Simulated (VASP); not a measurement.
# ThCu2P2 (P-3m1) in VASP: a series of runs

ThCu2P2 is run at these levels: PBEsol+U; tasks: single point.

Everything below comes from runs of VASP 6.6.1. Logs are shortened: lines on timing, memory, paths and dates and some standing lists are left out, and cuts for length are marked.

## 1. The cell of the first run

It takes space group P-3m1 (No. 164, trigonal). Conventional cell: a = 4.028 Å, b = 4.028 Å, c = 6.469 Å, α = 90.00°, β = 90.00°, γ = 120.00°. Within 3.2 Å of P (site symmetry 3m) lie 4 Cu at 2.41 Å and 3 Th at 2.89 Å. Cu (site symmetry 3m) has 4 P at 2.41 Å and 3 Cu at 2.92 Å and 3 Th at 3.30 Å within 3.4 Å. Th (site symmetry -3m) has 6 P at 2.89 Å and 6 Cu at 3.30 Å within 3.8 Å.

## 2. Single point, PBEsol+U, collinear spin

INCAR reads:

```
  ALGO = Normal
  EDIFF = 1E-6
  ENCUT = 520
  GGA = PS
  ISIF = 2
  ISMEAR = 0
  ISPIN = 2
  LASPH = T
  LCHARG = F
  LDAU = T
  LDAUJ = 0 0 0
  LDAUL = -1 2 -1
  LDAUPRINT = 1
  LDAUTYPE = 2
  LDAUU = 0 6.6 0
  LMAXMIX = 6
  LORBIT = 11
  LREAL = F
  LWAVE = F
  MAGMOM = 0 0 1 1 0
  NBANDS = 34
  NELM = 150
  PREC = Accurate
  SIGMA = 0.1
```

KPOINTS reads:

```
k-points
0
Gamma
  7 7 4
```

POSCAR reads:

```
ThCu2P2
1.0
    4.0279998600      0.0000000000      0.0000000000
   -2.0139999300      3.4883502000      0.0000000000
    0.0000000000      0.0000000000      6.4690000000
P Cu Th
2 2 1
Direct
    0.3333333300      0.6666666700      0.2645000000
    0.6666666700      0.3333333300      0.7355000000
    0.3333333300      0.6666666700      0.6370000000
    0.6666666700      0.3333333300      0.3630000000
    0.0000000000      0.0000000000      0.0000000000
```

Potentials or basis: VASP PAW PBE potentials, release 64 (P, Cu, Th).

The run is started by

```bash
cat potpaw_PBE.64/P/POTCAR potpaw_PBE.64/Cu/POTCAR potpaw_PBE.64/Th/POTCAR > POTCAR
mpirun -np 1 vasp_std > vasp.out
```

OUTCAR:

```text
EDIFF = 1E-6
   ENCUT = 520
   GGA = PS
   ISIF = 2
   ISMEAR = 0
   ISPIN = 2
   LASPH = T
   LORBIT = 11
   LREAL = F
   NELM = 150
   PREC = Accurate

 ion  position               nearest neighbor table
   1  0.333  0.667  0.264-   3 2.41   4 2.41   4 2.41   4 2.41   5 2.89   5 2.89   5 2.89
   2  0.667  0.333  0.736-   4 2.41   3 2.41   3 2.41   3 2.41   5 2.89   5 2.89   5 2.89
   3  0.333  0.667  0.637-   1 2.41   2 2.41   2 2.41   2 2.41
   4  0.667  0.333  0.363-   2 2.41   1 2.41   1 2.41   1 2.41
   5  0.000  0.000  0.000-   1 2.89   2 2.89   1 2.89   2 2.89   2 2.89   1 2.89

  LATTYP: Found a hexagonal cell.
 ALAT       =     4.0279998600
 C/A-ratio  =     1.6060080002

  Lattice vectors:

 A1 = (   4.0279998600,   0.0000000000,   0.0000000000)
 A2 = (  -2.0139999300,   3.4883502000,   0.0000000000)
 A3 = (   0.0000000000,   0.0000000000,   6.4690000000)

Analysis of symmetry for initial positions (statically):
=====================================================================
 Subroutine PRICEL returns:
 Original cell was already a primitive cell.

 Routine SETGRP: Setting up the symmetry group for a
 hexagonal supercell.

 Subroutine GETGRP returns: Found 12 space group operations
 (whereof 12 operations were pure point group operations)
 out of a pool of 24 trial point group operations.

The static configuration has the point symmetry D_3d.

Analysis of symmetry for dynamics (positions and initial velocities):
=====================================================================
 Subroutine PRICEL returns:
 Original cell was already a primitive cell.

 Routine SETGRP: Setting up the symmetry group for a
 hexagonal supercell.

 Subroutine GETGRP returns: Found 12 space group operations
 (whereof 12 operations were pure point group operations)
 out of a pool of 24 trial point group operations.

[... 222 lines left out ...]
  o =  0.9370  v = -0.0000  0.5718 -0.0000 -0.0000  0.8204  0.0000  0.0000  0.0000  0.0000  0.0000      0.0000  0.0000  0.0000  0.0000  0.0000  0.0000  0.0000  0.0000  0.0000  0.0000
  o =  0.9370  v = -0.8204 -0.0000  0.0000 -0.5718 -0.0000  0.0000  0.0000  0.0000  0.0000  0.0000      0.0000  0.0000  0.0000  0.0000  0.0000  0.0000  0.0000  0.0000  0.0000  0.0000
  o =  0.9370  v =  0.0000  0.0000  0.0000  0.0000  0.0000  0.0000  0.5719 -0.0000  0.0000  0.8203      0.0000  0.0000  0.0000  0.0000  0.0000  0.0000  0.0000  0.0000  0.0000  0.0000
  o =  0.9370  v =  0.0000  0.0000  0.0000  0.0000  0.0000 -0.8203  0.0000 -0.0000 -0.5719  0.0000      0.0000  0.0000  0.0000  0.0000  0.0000  0.0000  0.0000  0.0000  0.0000  0.0000
  o =  0.9541  v =  0.0000  0.8204  0.0000 -0.0000 -0.5718  0.0000  0.0000  0.0000  0.0000  0.0000      0.0000  0.0000  0.0000  0.0000  0.0000  0.0000  0.0000  0.0000  0.0000  0.0000
  o =  0.9541  v = -0.5718  0.0000  0.0000  0.8204 -0.0000  0.0000  0.0000  0.0000  0.0000  0.0000      0.0000  0.0000  0.0000  0.0000  0.0000  0.0000  0.0000  0.0000  0.0000  0.0000
  o =  0.9541  v =  0.0000  0.0000  0.0000  0.0000  0.0000  0.0000 -0.8203 -0.0000 -0.0000  0.5719      0.0000  0.0000  0.0000  0.0000  0.0000  0.0000  0.0000  0.0000  0.0000  0.0000
  o =  0.9541  v =  0.0000  0.0000  0.0000  0.0000  0.0000 -0.5719 -0.0000 -0.0000  0.8203  0.0000      0.0000  0.0000  0.0000  0.0000  0.0000  0.0000  0.0000  0.0000  0.0000  0.0000

 number of electron      44.0000038 magnetization       0.0000533

 Free energy of the ion-electron system (eV)
  ---------------------------------------------------
  ext. energy  EPLUGINS =         0.00000000
  ---------------------------------------------------
  free energy    TOTEN  =       -27.92795217 eV

  energy without entropy =      -27.92790743  energy(sigma->0) =      -27.92792980

 E-fermi :   7.0232     XC(G=0): -11.1505

 val. band max:        6.8414863879   @ k =   0.0000   0.0000   0.0000
 cond. band min:       7.2303895127   @ k =   0.4286   0.0000   0.5000
 fundamental gap:      0.3889031248
 Fermi energy:         7.0232265780

 spin component 1

 k-point     1 :       0.0000    0.0000    0.0000
  band No.  band energies     occupation
      1     -32.3462      1.00000
      2     -10.7750      1.00000
      3     -10.0569      1.00000
      4     -10.0569      1.00000
      5      -4.6162      1.00000
      6      -2.5644      1.00000
[... 1769 lines left out ...]
     33      11.6752      0.00000
     34      11.8887      0.00000

 [... further k-points ...]
[... 5 lines left out ...]
  --------------------------------------------------------------------------------------
  -------------------------------------------------------------------------------------
  Total       -1.7778020     -1.7778020     -2.0194947     -0.0000000      0.0000000      0.0000000
  in kB      -31.3362698    -31.3362697    -35.5964439     -0.0000000      0.0000000      0.0000000
  external PRESSURE =     -32.7563278 kB  Pullay stress =       0.0000000 kB

 VOLUME and BASIS-vectors are now :
 -----------------------------------------------------------------------------
  energy-cutoff  :      520.00
  volume of cell :       90.90
      direct lattice vectors                 reciprocal lattice vectors
     4.027999860  0.000000000  0.000000000     0.248262173  0.143334233  0.000000000
    -2.013999930  3.488350200  0.000000000     0.000000000  0.286668466  0.000000000
     0.000000000  0.000000000  6.469000000     0.000000000  0.000000000  0.154583398

 POSITION                                       TOTAL-FORCE (eV/Angst)
 -----------------------------------------------------------------------------------
     -0.00000      2.32557      1.71105         0.000000     -0.000000      0.113579
      2.01400      1.16278      4.75795        -0.000000      0.000000     -0.113579
     -0.00000      2.32557      4.12075         0.000000      0.000000     -0.076209
      2.01400      1.16278      2.34825         0.000000      0.000000      0.076209
      0.00000      0.00000      0.00000        -0.000000      0.000000      0.000000
 -----------------------------------------------------------------------------------
    total drift:                               -0.000000      0.000000      0.000000

  FREE ENERGIE OF THE ION-ELECTRON SYSTEM (eV)
  ---------------------------------------------------
  free  energy   TOTEN  =       -27.9279521728 eV

  energy  without entropy=      -27.9279074253  energy(sigma->0) =      -27.92792980

 total charge

# of ion       s       p       d       f       tot
--------------------------------------------------
    1        1.013   1.508   0.000   0.000   2.522
    2        1.013   1.508   0.000   0.000   2.522
    3        0.377   0.367   9.397   0.000  10.141
    4        0.377   0.367   9.397   0.000  10.141
    5        2.113   5.844   1.032   0.425   9.414
--------------------------------------------------
tot          4.893   9.594  19.827   0.425  34.740

 magnetization (x)

# of ion       s       p       d       f       tot
--------------------------------------------------
    1        0.000   0.000   0.000   0.000   0.000
    2        0.000   0.000   0.000   0.000   0.000
    3       -0.000   0.000  -0.000   0.000  -0.000
    4       -0.000   0.000  -0.000   0.000  -0.000
    5       -0.000  -0.000  -0.000  -0.000  -0.000
--------------------------------------------------
tot         -0.000   0.000  -0.000  -0.000  -0.000
```

stdout:

```text
POSCAR found type information on POSCAR P CuTh
 POSCAR found :  3 types and       5 ions
 scaLAPACK will be used
 -----------------------------------------------------------------------------
|                                                                             |
|                                                                             |
|     You enforced a specific xc type in the INCAR file but a different       |
|     I HOPE YOU KNOW WHAT YOU ARE DOING!                                     |
|                                                                             |
 -----------------------------------------------------------------------------

 LDA part: xc-table for (Slater+PW92), standard interpolation
 POSCAR, INCAR and KPOINTS ok, starting setup
 FFT: planning ... GRIDC
 FFT: planning ... GRID_SOFT
 FFT: planning ... GRID
 WAVECAR not read
 entering main loop
```

Run time: 3.4 min. Hardware: 1 thread of Intel Xeon Platinum 8259CL at 2.50GHz (Skylake/Cascade Lake), shared host; peak memory 0.33 GiB.

What came out:

* Free energy: -27.9280 eV
* Pressure: -3.3 GPa
* Largest force: 0.114 eV/Å
* Band gap on the k mesh: 0.39 eV (least direct gap 0.80 eV)
* Net moment: 0.00 μB per cell
* Valence electrons inside the program's atomic spheres: P 2.52; Cu 10.14; Th 9.41

Forces in eV/Å, atoms in the order of the input:
```
P    0.000  0.000  0.114
P    0.000  0.000 -0.114
Cu   0.000  0.000 -0.076
Cu   0.000  0.000  0.076
Th   0.000  0.000  0.000
```

Stress tensor (GPa, compression positive):
```
-3.13  0.00  0.00
 0.00 -3.13  0.00
 0.00  0.00 -3.56
```

Eigenvalues of the final occupation matrices:
```tsv
site	spin	trace	eigenvalues
site 3 d	1	4.71	0.93 0.94 0.94 0.95 0.95
site 3 d	2	4.71	0.93 0.94 0.94 0.95 0.95
site 4 d	1	4.71	0.93 0.94 0.94 0.95 0.95
site 4 d	2	4.71	0.93 0.94 0.94 0.95 0.95
```

Caveat: the PAW data sets were made with another functional, which shifts forces and pressure a little; spin-orbit coupling is left out, which moves the levels of the heavy elements; the U is typed as a test and isn't derived for this compound. A k mesh can miss the band edges.

[end of part 1 of 2]
